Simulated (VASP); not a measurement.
## A VASP study of ZnGaSeN (rSCAN): structure first, properties next

What structure does ZnGaSeN take at this level, and what are its properties? The steps: rough relaxation of the start cell, full relaxation (rSCAN), second relaxation, single point with fields (rSCAN) and bands along the symmetry lines (rSCAN). The cell is invented: it takes the structure of a Materials Project entry for ZnGaAsSe (space group 160 there), with some of its atoms replaced by other elements, volume scaled by an estimate. It may not be a known or stable phase. The atoms of the start are displaced at random from the sites of a R3m cell.

Main program and level: VASP 6.6.1; rSCAN; plane waves and PAW (Se, Ga_d, Zn, N); invented cell.

This is a report of a sequence of runs, with most program output left out.

### 1. Starting point

Before any relaxation, the start is as follows. It takes space group P1 (No. 1, triclinic). Conventional cell: a = 3.845 Å, b = 3.845 Å, c = 6.673 Å, α = 73.26°, β = 73.26°, γ = 60.00°. Nearest to Se lie 1 Ga at 2.36 Å and 3 Zn at 2.36 to 2.40 Å. Nearest to Ga lie 3 N at 2.34 to 2.36 Å and 1 Se at 2.36 Å. Nearest to Zn lie 1 N at 2.31 Å and 3 Se at 2.36 to 2.40 Å. Nearest to N lie 1 Zn at 2.31 Å and 3 Ga at 2.34 to 2.36 Å. It derives from ZnGaAsSe. It takes the structure of a Materials Project entry for ZnGaAsSe (space group 160 there), with some of its atoms replaced by other elements, volume scaled by an estimate. Farther neighbours and most contacts between anions are not listed.

### 2. Rough relaxation of the start cell

The start is only an estimate, so a cheap relaxation brings it near a minimum before any careful run.

The input, INCAR:

```
SYSTEM = ZnGaSeN
PREC = Normal
ENCUT = 520
EDIFF = 1E-05
NELM = 60
ISMEAR = -1
SIGMA = 0.05
LREAL = .FALSE.
ALGO = Normal
METAGGA = RSCAN
LASPH = .TRUE.
NBANDS = 24
LORBIT = 11
LWAVE = .FALSE.
LCHARG = .FALSE.
KPAR = 2
IBRION = 2
NSW = 40
ISIF = 3
EDIFFG = -0.04
```

The input, POSCAR:

```
ZnGaSeN
1.0
    1.9226280000      1.1100300000      6.2931670000
   -1.9226280000      1.1100300000      6.2931670000
    0.0000000000     -2.2200590000      6.2931670000
Se Ga Zn N
1 1 1 1
Direct
    0.3720760000      0.3819810000      0.3739470000
    0.5011550000      0.5037950000      0.4983770000
    0.9995500000      0.9985080000      0.9943290000
    0.8718790000      0.8808850000      0.8732240000
```

The input, KPOINTS:

```
Automatic mesh
0
Gamma
5 5 5
0 0 0
```

Potentials, in the order of the species: Se, Ga_d, Zn and N (PBE family, release 64).

Launch:

```console
> mpirun -np 2 vasp_std
```

Run time: 17 min. Hardware: 2 MPI ranks of AMD EPYC 7R43, shared host; peak memory 0.65 GiB.

The run was stopped at its time limit, by a STOPCAR file.

By then 5 ionic steps had been finished.

The next step goes on from the cell that it reached.

### 3. Full relaxation (rSCAN)

Properties are meant for the cell that this level of theory prefers, so cell and atoms are relaxed first (ISIF = 3) until forces and stress are small; EDIFFG sets the threshold.

The input, INCAR:

```
SYSTEM = ZnGaSeN
PREC = Accurate
ENCUT = 520
EDIFF = 1E-06
NELM = 100
ISMEAR = -1
SIGMA = 0.05
LREAL = .FALSE.
ALGO = Normal
METAGGA = RSCAN
LASPH = .TRUE.
NBANDS = 24
LORBIT = 11
LWAVE = .FALSE.
LCHARG = .FALSE.
KPAR = 2
IBRION = 2
NSW = 60
ISIF = 3
EDIFFG = -0.01
```

The input, POSCAR:

```
ZnGaSeN
1.0
    1.7714616100      1.0227538400      6.1117288700
   -1.7714616100      1.0227538400      6.1117288700
    0.0000000000     -2.0455076800      6.1117288700
Se Ga Zn N
1 1 1 1
Direct
    0.6181529940      0.6181529940      0.6181529940
    0.4800039160      0.4800039160      0.4800039160
    0.0140279270      0.0140279270      0.0140279270
    0.1229312250      0.1229312250      0.1229312250
```

The input, KPOINTS:

```
Automatic mesh
0
Gamma
6 6 6
0 0 0
```

The cell reached was symmetrised within 0.01 Å before this step, which raises the operations from 1 to 6, which the run then keeps.

Launch:

```console
> mpirun -np 2 vasp_std
```

Run time: 33 min. Hardware: 2 MPI ranks; peak memory 0.89 GiB; 66 min of CPU time.

The k-mesh is coarse for a metal. The PAW data sets were made with PBE, which is usual practice but a small mismatch for other functionals. The electron count would fill whole bands, but the bands touch or overlap. That can be a semimetal, a small gap that the functional closes or, with several bands partly filled, an ordinary metal. The run keeps the 6 symmetry operations of its start, so it cannot find a distortion of lower symmetry.

Step by step:

```tsv
step	energy less that of the first step (eV)	largest force (eV/Å)	pressure (GPa)	volume (Å³)
1	0.0000	0.5802	-1.70	66.44
2	-0.0272	0.3225	0.71	64.76
3	-0.0276	0.2738	1.08	64.53
4	-0.0355	0.0944	-0.01	64.95
5	-0.0356	0.0632	0.10	64.91
6	-0.0361	0.0418	-0.08	65.00
7	-0.0361	0.0418	-0.07	64.99
8	-0.0362	0.0108	0.03	64.94
9	-0.0362	0.0106	0.02	64.94
10	-0.0362	0.0041	0.00	64.96
```

```tsv
conventional cell, symmetrised	before	after	change
a (Å)	3.543	3.499	-1.2 %
b (Å)	3.543	3.499	-1.2 %
c (Å)	18.335	18.381	+0.3 %
volume (Å³/atom)	16.61	16.24	-2.2 %
```

The atoms that moved most (Å, as changes of fractional coordinates times the final cell):

```tsv
atom	dx	dy	dz	length
Se1	0.000	0.000	-0.052	0.052
Ga2	0.000	0.000	0.035	0.035
Zn3	0.000	0.000	0.023	0.023
N4	0.000	0.000	-0.006	0.006
```

The relaxed structure:

```xyz
4
Lattice="1.7494 1.0100 6.1272 -1.7494 1.0100 6.1272 0.0000 -2.0200 6.1272" Properties=species:S:1:pos:R:3 pbc="T T T"
Se    0.0000    0.0000   11.3107
Ga    0.0000    0.0000    8.8584
Zn    0.0000    0.0000    0.2804
N     0.0000    0.0000    2.2538
```

Numbers from this step:

```
electrons                              : 36
bands                                  : 24
irreducible k-points                   : 32
symmetry operations                    : 6
free energy (TOTEN)                    : -71.7197 eV
energy at zero smearing                : -71.7183 eV
Fermi energy                           : 4.310 eV
pressure                               : 0.004787 GPa
metallic, judged on the points sampled : yes
SCF cycles over all ionic steps        : 79
```

It ends with a largest force of 0.004 eV/Å and a pressure of 0.00 GPa.

### 4. Second relaxation

A relaxation keeps the plane waves of the cell it began with, so it is repeated from the new cell, on a basis made for it. The mesh changes with the cell too.

INCAR is that of step 3.

The input, POSCAR:

```
ZnGaSeN
1.0
    1.7493840774      1.0100073705      6.1271557067
   -1.7493840774      1.0100073705      6.1271557067
    0.0000000000     -2.0200147411      6.1271557067
Se Ga Zn N
1 1 1 1
Direct
    0.6153299427      0.6153299427      0.6153299427
    0.4819208737      0.4819208737      0.4819208737
    0.0152527343      0.0152527343      0.0152527343
    0.1226125113      0.1226125113      0.1226125113
```

The input, KPOINTS:

```
Automatic mesh
0
Gamma
7 7 7
0 0 0
```

Launch:

```console
> mpirun -np 2 vasp_std
```

Elapsed: 16 min, on 2 MPI ranks; peak memory 0.75 GiB.

Little changed from the start: no atom moved by 0.005 Å and no cell edge by 0.1 %.

Numbers from this step:

```yaml
irreducible_k_points: 44
free_energy_toten: -71.7212 eV
energy_at_zero_smearing: -71.7201 eV
fermi_energy: 4.334 eV
pressure: 0.06203 GPa
scf_cycles_over_all_ionic_steps: 23
```

It ends with a largest force of 0.008 eV/Å and a pressure of 0.06 GPa. The volume moved by only 0.10 %, so the volume is settled.

### 5. Single point with fields (rSCAN)

A single point on the relaxed cell gives a clean self-consistent state, with density, ELF and potential written out.

INCAR, as its differences from that of step 4:

```diff
@@ -14,7 +14,5 @@
 LWAVE = .FALSE.
-LCHARG = .FALSE.
-KPAR = 2
-IBRION = 2
-NSW = 60
-ISIF = 3
-EDIFFG = -0.01
+LCHARG = .TRUE.
+ISIF = 2
+LELF = .TRUE.
+LVHAR = .TRUE.
```

The input, POSCAR:

```
ZnGaSeN
1.0
    1.7491204889      1.0098551876      6.1228521634
   -1.7491204889      1.0098551876      6.1228521634
    0.0000000000     -2.0197103753      6.1228521634
Se Ga Zn N
1 1 1 1
Direct
    0.6153157179      0.6153157179      0.6153157179
    0.4820082326      0.4820082326      0.4820082326
    0.0151843307      0.0151843307      0.0151843307
    0.1226077807      0.1226077807      0.1226077807
```

KPOINTS is that of step 4.

Launch:

```console
> mpirun -np 2 vasp_std
```

It took 8.2 min on 2 MPI ranks; peak memory 0.49 GiB; 16 min of CPU time.

Numbers from this step:

```
SCF cycles : 17
pressure   : 0.05933 GPa
```

Valence electrons inside each PAW sphere by angular momentum. Sphere charges, by row:

```tsv
atom	s (e)	p (e)	d (e)	tot (e)
Se1	1.435	2.559	0.043	4.038
Ga2	0.755	0.662	10.07	11.49
Zn3	0.553	0.576	9.832	10.96
N4	1.244	2.397	0	3.641
```

Valence density in the ac plane at fractional y = 0.015, with atoms of Zn within 0.2 Å of it. It is the smooth field of the valence electrons, not physical close to the nuclei.

Values in e/Å³, 10 rows by 16 columns, each cell a mean:
```
 7 11  6  1  0  1  1  0  0  0  0  0  0  0  0  1
 0  1  3  2  1  0  0  0  0  0  0  0  0  0  0  0
 0  0  0  0  0  0  0  0  0  0  0  0  0  0  0  0
 0  0  0  0  0  0  0  0  0  0  0  0  0  0  0  0
 0  0  0  0  0  0  0  0  0  0  0  0  0  0  0  0
 0  0  0  0  0  0  0  0  0  0  0  0  0  0  0  0
 1  1  1  0  0  0  0  0  0  0  0  0  0  0  0  1
 1  2  2  1  0  0  0  0  0  0  0  0  1  1  1  1
 2  1  2  3  2  1  0  0  0  0  0  0  0  2  7  7
15  6  1  1  2  1  1  0  0  0  0  0  0  0  3 11
```
Columns run along a (6.4 Å), rows up along c (6.4 Å). Atoms in or near the plane, at fractional coordinates: Zn at (0.02, 0.02).

ELF in the ac plane at fractional y = 0.015, with atoms of Zn within 0.2 Å of it. It is the smooth field of the valence electrons, not physical close to the nuclei.

Values, 10 rows by 16 columns, each cell a mean:
```
0.08 0.02 0.05 0.21 0.43 0.62 0.66 0.59 0.36 0.13 0.04 0.03 0.05 0.10 0.15 0.16
0.17 0.16 0.12 0.15 0.20 0.23 0.33 0.38 0.34 0.22 0.11 0.05 0.04 0.05 0.08 0.12
0.08 0.16 0.23 0.23 0.22 0.19 0.15 0.13 0.13 0.13 0.12 0.10 0.07 0.04 0.03 0.04
0.03 0.07 0.19 0.38 0.45 0.39 0.29 0.16 0.07 0.05 0.07 0.10 0.13 0.13 0.08 0.04
0.12 0.04 0.07 0.24 0.50 0.64 0.62 0.48 0.27 0.11 0.06 0.09 0.18 0.30 0.34 0.26
0.57 0.36 0.13 0.07 0.23 0.50 0.67 0.70 0.59 0.37 0.18 0.12 0.16 0.35 0.55 0.64
0.77 0.77 0.65 0.34 0.10 0.15 0.37 0.58 0.65 0.58 0.35 0.20 0.18 0.22 0.44 0.70
0.71 0.75 0.72 0.78 0.58 0.22 0.08 0.17 0.33 0.45 0.42 0.26 0.21 0.18 0.18 0.38
0.23 0.59 0.73 0.68 0.78 0.70 0.36 0.09 0.06 0.11 0.19 0.23 0.20 0.14 0.05 0.07
0.02 0.10 0.37 0.68 0.76 0.78 0.71 0.42 0.12 0.03 0.04 0.07 0.13 0.17 0.13 0.02
```
Columns run along a (6.4 Å), rows up along c (6.4 Å). Atoms in or near the plane, at fractional coordinates: Zn at (0.02, 0.02).

Electrostatic potential energy in the ac plane at fractional y = 0.015, with atoms of Zn within 0.2 Å of it. With pseudopotentials it is smooth inside the atoms' cores, unlike the true potential.

Ten even steps from '_' (-27 eV) to '@' (3 eV), each cell a mean:
```
******++##%%%%%%@@@@@@@@@@@@@@@@##++
++++**++**%%@@@@@@@@@@@@@@@@@@@@@@##
##++++++++##@@@@@@@@@@@@@@@@@@@@@@@@
@@%%**++++**%%@@@@@@@@@@@@@@@@@@@@@@
@@@@%%##****%%@@@@@@@@@@%%@@@@@@@@@@
@@@@@@@@%%%%%%%%@@@@@@@@@@%%@@@@@@@@
@@@@@@@@@@%%%%@@@@@@@@@@@@@@@@@@@@@@
@@@@@@@@@@@@%%@@@@@@@@@@@@@@@@@@@@@@
@@@@@@@@@@@@%%%%@@@@@@@@@@@@@@@@@@@@
@@@@@@@@@@@@@@%%%%@@@@@@@@@@@@@@@@@@
%%@@@@@@@@@@@@%%%%%%@@@@%%@@@@@@@@%%
****%%@@@@@@@@@@@@%%%%%%%%%%%%@@@@%%
--__--%%@@@@@@@@@@@@@@%%%%****##%%%%
**____::##@@@@@@@@@@@@@@%%**++++**##
##==____::%%@@@@@@@@@@@@@@##++++++++
++**--____--%%@@@@@@@@@@@@%%**++****
**++**==____**@@@@@@@@@@@@@@%%++++**
****++##**--**%%@@@@@@@@@@@@@@##++**
```
Columns run along a (6.4 Å; values clipped at the 3rd and 97th percentile), rows up along c (6.4 Å). Atoms in or near the plane, at fractional coordinates: Zn at (0.02, 0.02).

In this run the pressure is 0.06 GPa, small enough to go on; single stress components reach 0.07 GPa.

### 6. Bands along the symmetry lines (rSCAN)

The mesh alone shows little of the dispersion and can miss band extrema, so KPOINTS_OPT adds a path through the symmetry points after the self-consistent cycle.

INCAR, as its differences from that of step 5:

```diff
@@ -11,8 +11,6 @@
 LASPH = .TRUE.
-NBANDS = 24
+NBANDS = 32
 LORBIT = 11
 LWAVE = .FALSE.
-LCHARG = .TRUE.
-ISIF = 2
-LELF = .TRUE.
-LVHAR = .TRUE.
+LCHARG = .FALSE.
+KPAR = 2
```

POSCAR is that of step 5.

KPOINTS is that of step 5.

The input, KPOINTS_OPT:

```
Line mode
16
Line-mode
Reciprocal
  0.00000000   0.00000000   0.00000000 GAMMA
  0.50000000   0.00000000   0.00000000 L

  0.50000000   0.00000000   0.00000000 L
  0.50000000   0.18480174  -0.18480174 B1

  0.81519826   0.50000000   0.18480174 B
  0.50000000   0.50000000   0.50000000 Z

  0.50000000   0.50000000   0.50000000 Z
  0.00000000   0.00000000   0.00000000 GAMMA

  0.00000000   0.00000000   0.00000000 GAMMA
  0.34240087   0.00000000  -0.34240087 X

  0.65759913   0.34240087   0.00000000 Q
  0.50000000   0.50000000   0.00000000 F

  0.50000000   0.50000000   0.00000000 F
  0.65759913   0.65759913   0.18480174 P1

  0.65759913   0.65759913   0.18480174 P1
  0.50000000   0.50000000   0.50000000 Z

  0.50000000   0.00000000   0.00000000 L
  0.81519826   0.34240087   0.34240087 P
```

Launch:

```console
> mpirun -np 2 vasp_std
```

Wall time 10 min (2 MPI ranks).

The run was stopped at its time limit, by a STOPCAR file.

More ranks or a longer limit might have been enough; this was not tried.

### 7. Outcome

| Quantity | Value |
| --- | --- |
| relaxed volume | 16.22 Å³/atom |
| relaxed conventional cell a, b, c | 3.498, 3.498, 18.369 Å; angles 90.0, 90.0, 120.0° |
| space group after relaxing, within 0.02 Å | R3m (No. 160) |

In words: With rSCAN, ZnGaSeN relaxes to 16.22 Å³/atom in space group R3m. Not obtained: bands along the symmetry lines (rSCAN), because the run hit its time limit. Spin-orbit coupling is left out; it would split some degenerate bands. No search among competing phases was made. All values are for a static lattice at zero temperature.

[Lines on the potential files, build, host, timing and source positions are cut from VASP's logs without a mark.]

[Logs are printed without paths, hosts, clocks, repeated set-up lines and the standing remarks that a program may print on its own settings, such as how far it seeks lower states.]

[Hosts, paths, dates, database ids (printed as entryN), source tags and the programs' standing remarks are cut or masked in the printed files.]

[A measured line is paired with the nearest computed mode of its activity, which favours agreement.]

[In band tables of VASP the shares of atoms and orbitals are scaled to a sum of 1 inside the atoms' spheres.]
